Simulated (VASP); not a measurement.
# GaP3 (Pm-3m) in VASP: single point with PBE

Aim: the single point of GaP3 with PBE.

Program: VASP 6.6.1. These are calculated values, not measurements. Logs are shortened: lines on timing, memory, paths and dates and some standing lists are left out, and cuts for length are marked.

## Step 1: The cell of the first run

Symmetry: Pm-3m, No. 221, cubic system. Conventional cell: a = 4.120 Å, b = 4.120 Å, c = 4.120 Å, α = 90.00°, β = 90.00°, γ = 90.00°. Within 3.8 Å of Ga (site symmetry m-3m) lie 12 P at 2.91 Å. P (site symmetry 4/mmm) has 4 Ga at 2.91 Å and 8 P at 2.91 Å within 3.8 Å.

## Step 2: Single point, PBE (Bi replaced by P, lengths x 0.870, strained)

The input, INCAR:

```
PREC     = Accurate       # precision mode
ENCUT    = 520            # plane-wave cutoff, eV
EDIFF    = 1E-7           # SCF threshold, eV
ISMEAR   = 0              # smearing method
SIGMA    = 0.1            # smearing width, eV
LREAL    = False          # projectors in reciprocal space
LASPH    = True           # aspherical terms in the spheres
NELM     = 100            # most SCF steps
ALGO     = Normal         # electronic algorithm
ISIF     = 2              # what is computed and relaxed
LWAVE    = False          # write WAVECAR
LCHARG   = True           # write CHGCAR
GGA      = PE             # functional
LELF     = True           # ELF
LVHAR    = True         
NBANDS   = 22             # bands
```

The input, KPOINTS:

```
regular mesh
0
Gamma
  4 4 4
```

The input, POSCAR:

```
GaP3
1.0
    4.1202154205      0.0000000000      0.0000000000
    0.0000000000      4.1202154205      0.0000000000
    0.0000000000      0.0000000000      4.1202154205
Ga P
1 3
Direct
    0.0000000000      0.0000000000      0.0000000000
    0.5000000000      0.0000000000      0.5000000000
    0.0000000000      0.5000000000      0.5000000000
    0.5000000000      0.5000000000      0.0000000000
```

Potentials or basis: VASP PAW PBE potentials, release 64 (Ga_d, P).

On the command line:

```sh
$ cat potpaw_PBE.64/Ga_d/POTCAR potpaw_PBE.64/P/POTCAR > POTCAR
$ mpirun -np 1 vasp_std > vasp.out
```

OUTCAR:

```text
PREC = Accurate
   ENCUT = 520
   EDIFF = 1E-7
   ISMEAR = 0
   LREAL = False
   LASPH = True
   NELM = 100
   ISIF = 2
   GGA = PE

 ion  position               nearest neighbor table
   1  0.000  0.000  0.000-   2 2.91   3 2.91   4 2.91   2 2.91   3 2.91   3 2.91   4 2.91   3 2.91
                             2 2.91   4 2.91   2 2.91   4 2.91
   2  0.500  0.000  0.500-   1 2.91   3 2.91   4 2.91   1 2.91   4 2.91   3 2.91   4 2.91   4 2.91
                             1 2.91   3 2.91   1 2.91   3 2.91
   3  0.000  0.500  0.500-   1 2.91   2 2.91   4 2.91   1 2.91   4 2.91   1 2.91   2 2.91   1 2.91
                             2 2.91   4 2.91   4 2.91   2 2.91
   4  0.500  0.500  0.000-   1 2.91   2 2.91   3 2.91   2 2.91   3 2.91   1 2.91   2 2.91   2 2.91
                             1 2.91   3 2.91   3 2.91   1 2.91

  LATTYP: Found a simple cubic cell.
 ALAT       =     4.1202154205

  Lattice vectors:

 A1 = (   4.1202154205,   0.0000000000,   0.0000000000)
 A2 = (   0.0000000000,   4.1202154205,   0.0000000000)
 A3 = (   0.0000000000,   0.0000000000,   4.1202154205)

Analysis of symmetry for initial positions (statically):
=====================================================================
 Subroutine PRICEL returns:
 Original cell was already a primitive cell.

 Routine SETGRP: Setting up the symmetry group for a
 simple cubic supercell.

 Subroutine GETGRP returns: Found 48 space group operations
 (whereof 48 operations were pure point group operations)
 out of a pool of 48 trial point group operations.

The static configuration has the point symmetry O_h .

Analysis of symmetry for dynamics (positions and initial velocities):
=====================================================================
 Subroutine PRICEL returns:
 Original cell was already a primitive cell.

 Routine SETGRP: Setting up the symmetry group for a
 simple cubic supercell.

 Subroutine GETGRP returns: Found 48 space group operations
 (whereof 48 operations were pure point group operations)
 out of a pool of 48 trial point group operations.

The dynamic configuration has the point symmetry O_h .

 Subroutine INISYM returns: Found 48 space group operations
 (whereof 48 operations are pure point group operations),
 and found     1 'primitive' translations

----------------------------------------------------------------------------------------

                                     Primitive cell

  volume of cell :      69.9455

[... 76 lines left out ...]
   NELM   =    100;   NELMIN=  2; NELMDL= -5     # of ELM steps
   EDIFF  = 0.1E-06   stopping-criterion for ELM
   LREAL  =      F    real-space projection
   EDIFFG = 0.1E-05   stopping-criterion for IOM
   NSW    =      0    number of steps for IOM
   IBRION =     -1    ionic relax: 0-MD 1-quasi-New 2-CG
   NFREE  =      0    steps in history (QN), initial steepest desc. (CG)
   ISIF   =      2    stress and relaxation
   ISYM   =      2    0-nonsym 1-usesym 2-fastsym
   POTIM  = 0.5000    time-step for ionic-motion
   TEBEG  =    0.0;   TEEND  =   0.0 temperature during run
   PSTRESS=    0.0 pullay stress
   NELECT =      28.0000    total number of electrons
   NUPDOWN=      -1.0000    fix difference up-down
   EMIN   =  10.00;   EMAX   =-10.00  energy-range for DOS
   EFERMI =   0.00;   METHOD = LEGACY
   ISMEAR =     0;   SIGMA  =   0.10  broadening in eV -4-tet -1-fermi 0-gaus
   EFERMI_NEDOS =   21; number of points for ismear=-14 and -15
   IALGO  =     38    algorithm
   IMIX   =      4    mixing-type and parameters
     AMIX     =   0.40;   BMIX     =  1.00
     AMIX_MAG =   1.60;   BMIX_MAG =  1.00
  volume/ion in A,a.u.               =      17.49       118.00
  Fermi-wavevector in a.u.,A,eV,Ry     =   1.206538  2.280026 19.806455  1.455733
  Thomas-Fermi vector in A             =   2.342202
   LORBIT       =      0    0 simple, 1 ext, 2 COOP (PROOUT), +10 PAW based schemes
   GGA     = PE    functional components
   LHFCALC =     F    Hartree Fock is set to
   AEXX    =    0.0000 exact exchange contribution
   IVDW    =     0    specifies the selected vdW correction
   LEPSILON=     F    determine dielectric tensor
   LRPA    =     F    only Hartree local field effects (RPA)
 non-spin polarized calculation
 Gauss-broadening in eV      SIGMA  =   0.10
  energy-cutoff  :      520.00
  volume of cell :       69.95
 maximum number of plane-waves:      1924
 NGX is ok and might be reduce to    32
   NGX = 15   NGY = 15   NGZ = 15

 number of electron      27.9999999 magnetization

 Free energy of the ion-electron system (eV)
  ---------------------------------------------------
  ext. energy  EPLUGINS =         0.00000000
  ---------------------------------------------------
  free energy    TOTEN  =       -16.49063792 eV

  energy without entropy =      -16.48109372  energy(sigma->0) =      -16.48586582

 E-fermi :   6.9081     XC(G=0): -10.8405

 val. band max:        6.8546062399   @ k =   0.5000   0.2500   0.0000
 cond. band min:       7.1338851452   @ k =   0.5000   0.5000   0.0000
 fundamental gap:      0.2792789053
 Fermi energy:         6.9081445445

 k-point     1 :       0.0000    0.0000    0.0000
  band No.  band energies     occupation
      1      -7.8356      2.00000
      2      -7.8356      2.00000
      3      -7.8078      2.00000
      4      -7.8078      2.00000
      5      -7.8078      2.00000
      6      -7.0137      2.00000
[... 239 lines left out ...]
     21      15.3622      0.00000
     22      16.8001      0.00000

------------------------ aborting loop because EDIFF is reached ----------------------------------------

  FORCE on cell =-STRESS in cart. coord.  units (eV):
  Direction    XX          YY          ZZ          XY          YZ          ZX
  --------------------------------------------------------------------------------------
  -------------------------------------------------------------------------------------
  Total       -2.2442283     -2.2442283     -2.2442283      0.0000000      0.0000000     -0.0000000
  in kB      -51.4064786    -51.4064786    -51.4064786      0.0000000      0.0000000     -0.0000000
  external PRESSURE =     -51.4064786 kB  Pullay stress =       0.0000000 kB

 VOLUME and BASIS-vectors are now :
 -----------------------------------------------------------------------------
  energy-cutoff  :      520.00
  volume of cell :       69.95
      direct lattice vectors                 reciprocal lattice vectors
     4.120215421  0.000000000  0.000000000     0.242705756  0.000000000  0.000000000
     0.000000000  4.120215421  0.000000000     0.000000000  0.242705756  0.000000000
     0.000000000  0.000000000  4.120215421     0.000000000  0.000000000  0.242705756

 POSITION                                       TOTAL-FORCE (eV/Angst)
 -----------------------------------------------------------------------------------
      0.00000      0.00000      0.00000         0.000000      0.000000      0.000000
      2.06011      0.00000      2.06011         0.000000      0.000000      0.000000
      0.00000      2.06011      2.06011         0.000000      0.000000      0.000000
      2.06011      2.06011      0.00000         0.000000      0.000000      0.000000
 -----------------------------------------------------------------------------------
    total drift:                                0.000000      0.000000     -0.000000

  FREE ENERGIE OF THE ION-ELECTRON SYSTEM (eV)
  ---------------------------------------------------
  free  energy   TOTEN  =       -16.4906379174 eV

  energy  without entropy=      -16.4810937225  energy(sigma->0) =      -16.48586582
```

OSZICAR:

```text
N       E                     dE             d eps       ncg     rms          rms(c)
DAV:   1     0.156411514194E+03    0.15641E+03   -0.12609E+04   490   0.157E+03
DAV:   2    -0.381744912751E+00   -0.15679E+03   -0.14971E+03   448   0.362E+02
DAV:   3    -0.160837816631E+02   -0.15702E+02   -0.15067E+02   570   0.854E+01
DAV:   4    -0.165584759987E+02   -0.47469E+00   -0.47261E+00   524   0.144E+01
DAV:   5    -0.165719573059E+02   -0.13481E-01   -0.13479E-01   606   0.241E+00    0.532E+00
DAV:   6    -0.165096332404E+02    0.62324E-01   -0.86489E-02   610   0.466E+00    0.307E+00
DAV:   7    -0.164908325180E+02    0.18801E-01   -0.46206E-02   704   0.181E+00    0.255E-01
DAV:   8    -0.164905876767E+02    0.24484E-03   -0.45040E-03   574   0.853E-01    0.885E-02
DAV:   9    -0.164906413989E+02   -0.53722E-04   -0.32853E-04   554   0.122E-01    0.562E-02
DAV:  10    -0.164906373159E+02    0.40830E-05   -0.12692E-05   550   0.264E-02    0.181E-02
DAV:  11    -0.164906380113E+02   -0.69543E-06   -0.16200E-06   574   0.742E-03    0.311E-03
DAV:  12    -0.164906379174E+02    0.93945E-07   -0.15861E-07   366   0.261E-03
   1 F= -.16490638E+02 E0= -.16485866E+02  d E =-.954419E-02
```

Run time: 11 s. Hardware: 1 thread of AMD EPYC 7R43 (Zen 3), shared host; peak memory 0.14 GiB.

What came out:

```yaml
Free_energy: -16.4906 eV
Pressure: -5.1 GPa
Band_gap_on_the_k_mesh: zero (band 14 reaches 10.79 eV, above the bottom of band 15 at 5.58 eV)
```

Levels at points of the mesh, in eV from the Fermi level:
```tsv
k point	band 11	band 12	band 13	band 14	band 15	band 16	band 17	band 18
(0.00, 0.00, 0.00)	-4.91	-3.47	0.64	0.64	0.64	2.39	2.39	2.39
(0.50, 0.00, 0.00)	-3.32	-2.43	-2.43	-1.36	-0.95	2.47	2.47	2.78
(0.50, 0.50, 0.00)	-1.60	-1.60	-1.58	-1.32	-1.32	0.23	1.53	3.58
(0.50, 0.50, 0.50)	-5.85	-5.85	-5.18	3.88	3.88	3.88	3.92	3.92
```

Caveat: the k points lie up to 0.38 Å⁻¹ apart; the cell differs from its parent crystal (Bi replaced by P, lengths x 0.870, strained).
